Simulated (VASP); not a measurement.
# Si (P6/mmm) in VASP: a series of runs, part 2 of 2

VASP 6.6.1.

### 3 Relaxation of cell and atoms, PBEsol, target pressure 40 GPa, at which the enthalpy is minimised

Contents of INCAR:

```
SYSTEM = Si
PREC     = Accurate       ! precision mode
ENCUT    = 600            ! plane-wave cutoff, eV
EDIFF    = 1E-6           ! SCF threshold, eV
ISMEAR   = 1              ! smearing method
SIGMA    = 0.15           ! smearing width, eV
LREAL    = .FALSE.        ! projectors in reciprocal space
LASPH    = .TRUE.         ! aspherical terms in the spheres
NELM     = 80             ! most SCF steps
ALGO     = Normal         ! electronic algorithm
ISIF     = 3              ! what is computed and relaxed
LWAVE    = .FALSE.        ! write WAVECAR
LCHARG   = .FALSE.        ! write CHGCAR
GGA      = PS             ! functional
IBRION   = 2              ! ionic algorithm
NSW      = 100            ! ionic steps
EDIFFG   = -0.03          ! ionic threshold
PSTRESS  = 400.0
```

Contents of KPOINTS:

```
Automatic mesh
0
G
  12 12 11
  0 0 0
```

Contents of POSCAR:

```
Si
1.0
    2.5270000000      0.0000000000      0.0000000000
   -1.2635000000      2.1884461954      0.0000000000
    0.0000000000      0.0000000000      2.3730000000
Si
1
Direct
    0.0000000000      0.0000000000      0.0000000000
```

Potentials or basis: VASP PAW PBE potentials, release 64 (Si).

The run is started by

```bash
$ cat potpaw_PBE.64/Si/POTCAR > POTCAR
$ mpirun -np 1 vasp_std > vasp.out
```

OUTCAR:

```text
SYSTEM = Si
   PREC = Accurate
   ENCUT = 600
   EDIFF = 1E-6
   ISMEAR = 1
   LREAL = .FALSE.
   LASPH = .TRUE.
   NELM = 80
   ISIF = 3
   GGA = PS
   IBRION = 2
   NSW = 100
   EDIFFG = -0.03
   PSTRESS = 400.0

 ion  position               nearest neighbor table
   1  0.000  0.000  0.000-

  LATTYP: Found a hexagonal cell.
 ALAT       =     2.5270000000
 C/A-ratio  =     0.9390581717

  Lattice vectors:

 A1 = (   2.5270000000,   0.0000000000,   0.0000000000)
 A2 = (  -1.2635000000,   2.1884461954,   0.0000000000)
 A3 = (   0.0000000000,   0.0000000000,   2.3730000000)

Analysis of symmetry for initial positions (statically):
=====================================================================
 Subroutine PRICEL returns:
 Original cell was already a primitive cell.

 Routine SETGRP: Setting up the symmetry group for a
 hexagonal supercell.

 Subroutine GETGRP returns: Found 24 space group operations
 (whereof 24 operations were pure point group operations)
 out of a pool of 24 trial point group operations.

The static configuration has the point symmetry D_6h.

Analysis of symmetry for dynamics (positions and initial velocities):
=====================================================================
 Subroutine PRICEL returns:
 Original cell was already a primitive cell.

 Routine SETGRP: Setting up the symmetry group for a
 hexagonal supercell.

 Subroutine GETGRP returns: Found 24 space group operations
 (whereof 24 operations were pure point group operations)
 out of a pool of 24 trial point group operations.

The dynamic configuration has the point symmetry D_6h.

 Subroutine INISYM returns: Found 24 space group operations
 (whereof 24 operations are pure point group operations),
 and found     1 'primitive' translations

----------------------------------------------------------------------------------------

                                     Primitive cell

  volume of cell :      13.1232

  direct lattice vectors                    reciprocal lattice vectors
     2.527000000  0.000000000  0.000000000     0.395726157  0.228472604  0.000000000
    -1.263500000  2.188446195  0.000000000     0.000000000  0.456945207  0.000000000
     0.000000000  0.000000000  2.373000000     0.000000000  0.000000000  0.421407501

  length of vectors
     2.527000000  2.527000000  2.373000000     0.456945207  0.456945207  0.421407501

  position of ions in fractional coordinates (direct lattice)
     0.000000000  0.000000000  0.000000000

  ion indices of the primitive-cell ions
   primitive index   ion index
                 1           1

----------------------------------------------------------------------------------------

 KPOINTS: Automatic mesh

Automatic generation of k-mesh.
 Grid dimensions read from file:
 generate k-points for:   12   12   11

 Generating k-lattice:

  Cartesian coordinates                     Fractional coordinates (reciprocal lattice)
     0.032977180  0.019039384  0.000000000     0.083333333  0.000000000  0.000000000
     0.000000000  0.038078767  0.000000000     0.000000000  0.083333333  0.000000000
     0.000000000  0.000000000  0.038309773     0.000000000  0.000000000  0.090909091

  Length of vectors
     0.038078767  0.038078767  0.038309773

[... 41 lines left out ...]
   NGX,Y,Z   is equivalent  to a cutoff of  13.16, 13.16, 14.01 a.u.
   NGXF,Y,Z  is equivalent  to a cutoff of  26.32, 26.32, 28.02 a.u.
 SYSTEM =  Si
   PREC   = accura    normal or accurate (medium, high low for compatibility)
   ISTART =      0    job   : 0-new  1-cont  2-samecut
   ICHARG =      2    charge: 1-file 2-atom 10-const
   ISPIN  =      1    spin polarized calculation?
   LNONCOLLINEAR =      F non collinear calculations
   LSORBIT =      F    spin-orbit coupling
   LASPH  =      T    aspherical Exc in radial PAW
   ENCUT  =  600.0 eV  44.10 Ry    6.64 a.u.   5.05  5.05  4.74*2*pi/ulx,y,z
   NELM   =     80;   NELMIN=  2; NELMDL= -5     # of ELM steps
   EDIFF  = 0.1E-05   stopping-criterion for ELM
   LREAL  =      F    real-space projection
   EDIFFG = -.3E-01   stopping-criterion for IOM
   NSW    =    100    number of steps for IOM
   IBRION =      2    ionic relax: 0-MD 1-quasi-New 2-CG
   NFREE  =      1    steps in history (QN), initial steepest desc. (CG)
   ISIF   =      3    stress and relaxation
   ISYM   =      2    0-nonsym 1-usesym 2-fastsym
   POTIM  = 0.5000    time-step for ionic-motion
   TEBEG  =    0.0;   TEEND  =   0.0 temperature during run
   PSTRESS=  400.0 pullay stress
   NELECT =       4.0000    total number of electrons
   NUPDOWN=      -1.0000    fix difference up-down
   EMIN   =  10.00;   EMAX   =-10.00  energy-range for DOS
   EFERMI =   0.00;   METHOD = LEGACY
   ISMEAR =     1;   SIGMA  =   0.15  broadening in eV -4-tet -1-fermi 0-gaus
   EFERMI_NEDOS =   21; number of points for ismear=-14 and -15
   IALGO  =     38    algorithm
   IMIX   =      4    mixing-type and parameters
     AMIX     =   0.40;   BMIX     =  1.00
     AMIX_MAG =   1.60;   BMIX_MAG =  1.00
  volume/ion in A,a.u.               =      13.12        88.56
  Fermi-wavevector in a.u.,A,eV,Ry     =   1.101747  2.082000 16.515384  1.213846
  Thomas-Fermi vector in A             =   2.238179
   LORBIT       =      0    0 simple, 1 ext, 2 COOP (PROOUT), +10 PAW based schemes
   GGA     = PS    functional components
   LHFCALC =     F    Hartree Fock is set to
   AEXX    =    0.0000 exact exchange contribution
   IVDW    =     0    specifies the selected vdW correction
   LEPSILON=     F    determine dielectric tensor
   LRPA    =     F    only Hartree local field effects (RPA)
 conjugate gradient relaxation of ions
 non-spin polarized calculation
 Methfessel and Paxton  Order N= 1 SIGMA  =   0.15
  energy-cutoff  :      600.00
  volume of cell :       13.12
 maximum number of plane-waves:       450
   NGX = 11   NGY = 11   NGZ =  9

--------------------------------------- Ionic step        1  -------------------------------------------

 number of electron       4.0000000 magnetization

 Free energy of the ion-electron system (eV)
  ---------------------------------------------------
  ext. energy  EPLUGINS =         0.00000000
  ---------------------------------------------------
  free energy    TOTEN  =        -5.47271304 eV

  energy without entropy =       -5.47191641  energy(sigma->0) =       -5.47244750

------------------------ aborting loop because EDIFF is reached ----------------------------------------

  FORCE on cell =-STRESS in cart. coord.  units (eV):
  Direction    XX          YY          ZZ          XY          YZ          ZX
  --------------------------------------------------------------------------------------
  -------------------------------------------------------------------------------------
  Total        1.2224497      1.2224497      1.9316181      0.0000000      0.0000000      0.0000000
  in kB      149.2460106    149.2460106    235.8267063      0.0000000      0.0000000      0.0000000
  external PRESSURE =    -221.8937575 kB  Pullay stress =     400.0000000 kB
[... 94 lines left out ...]
  energy  without entropy=       -5.2759804493  energy(sigma->0) =       -5.27578891

  enthalpy is  TOTEN    =        -2.2922593677 eV   P V=        2.9834337724

[... ionic steps 4 to 7 ...]

--------------------------------------- Ionic step        8  -------------------------------------------

 number of electron       4.0000000 magnetization

------------------------ aborting loop because EDIFF is reached ----------------------------------------
[... 69 lines left out ...]
--------------------------------------- Ionic step       10  -------------------------------------------

 number of electron       4.0000000 magnetization

 Free energy of the ion-electron system (eV)
  ---------------------------------------------------
  ext. energy  EPLUGINS =         0.00000000
  ---------------------------------------------------
  free energy    TOTEN  =        -5.26364378 eV

  energy without entropy =       -5.26468513  energy(sigma->0) =       -5.26399090

 E-fermi :  12.6113     XC(G=0): -11.9928

 val. band max:       12.4714677731   @ k =   0.3333   0.2500   0.4545
 cond. band min:      12.7245578238   @ k =   0.4167   0.1667   0.0000
 fundamental gap:      0.2530900508
 Fermi energy:        12.6112686153

 k-point     1 :       0.0000    0.0000    0.0000
  band No.  band energies     occupation
      1      -3.5661      2.00000
      2      20.0127      0.00000
      3      21.4477      0.00000
      4      25.9126      0.00000
      5      25.9829      0.00000
      6      25.9829      0.00000
[... 199 lines left out ...]
 k-point    24 :       0.3333    0.0000    0.0909
  band No.  band energies     occupation
      1       0.2575      2.00000
      2      10.6020      2.00000
      3      19.1665      0.00000
      4      20.0620      0.00000
      5      23.2627      0.00000
      6      30.8036      0.00000

 [... further k-points ...]
[... 5 lines left out ...]
  --------------------------------------------------------------------------------------
  -------------------------------------------------------------------------------------
  Total        2.9712116      2.9712116      2.9639673      0.0000000     -0.0000000      0.0000000
  in kB      400.2351181    400.2351181    399.2592838      0.0000000     -0.0000000      0.0000000
  external PRESSURE =      -0.0901600 kB  Pullay stress =     400.0000000 kB
[... 20 lines left out ...]
  energy  without entropy=       -5.2646851261  energy(sigma->0) =       -5.26399090

  enthalpy is  TOTEN    =        -2.2941776535 eV   P V=        2.9694661308

 reached required accuracy - stopping structural energy minimisation
```

Wall time 26 s (1 thread of Intel Xeon Platinum 8488C (Sapphire Rapids), shared host); peak memory 0.12 GiB.

What came out:

```yaml
Free_energy: -5.2636 eV
Relaxed_volume: 11.89 Å³/atom
Relaxed_cell: a = 2.428 Å, b = 2.428 Å, c = 2.330 Å, α = 90.00°, β = 90.00°, γ = 120.00°
Space_group_after_relaxing_to_0.1_Å: P6/mmm (No. 191)
Energy_change_on_relaxing_the_run_minimises_the_enthalpy: +209.1 meV/atom
Ionic_steps: 10
Pressure_after_relaxing: 40.0 GPa
Band_gap_on_the_k_mesh: zero (bands 2 and 3 overlap by 12.75 eV)
```

Stress tensor (GPa, compression positive):
```
40.02  0.00  0.00
 0.00 40.02  0.00
 0.00  0.00 39.93
```

Step by step:
| step | energy change (eV) | largest force (eV/Å) | pressure (GPa) | volume (Å³) |
| --- | --- | --- | --- | --- |
| 1 | 0.0000 | 0.0000 | 17.81 | 13.12 |
| 2 | 1.0412 | 0.0000 | 104.99 | 9.96 |
| 3 | 0.1970 | 0.0000 | 38.95 | 11.95 |
| 4 | 0.2119 | 0.0000 | 40.32 | 11.89 |
| 5 | 0.2179 | 0.0000 | 40.87 | 11.86 |
| 6 | 0.2156 | 0.0000 | 40.21 | 11.88 |
| 7 | 0.2146 | 0.0000 | 40.50 | 11.87 |
| 8 | 0.2146 | 0.0000 | 40.50 | 11.87 |
| 9 | 0.2024 | 0.0000 | 39.39 | 11.92 |
| 10 | 0.2091 | 0.0000 | 39.99 | 11.89 |

Final structure:
```
Si
1.0
     2.42760    0.00000    0.00000
    -1.21380    2.10237    0.00000
     0.00000    0.00000    2.33047
Si
1
Direct
  0.00000 0.00000 0.00000
```

Caveat: the cell is relaxed towards a set pressure, so the run minimises the enthalpy, not the energy; the PAW data sets were made with another functional, which shifts forces and pressure a little.
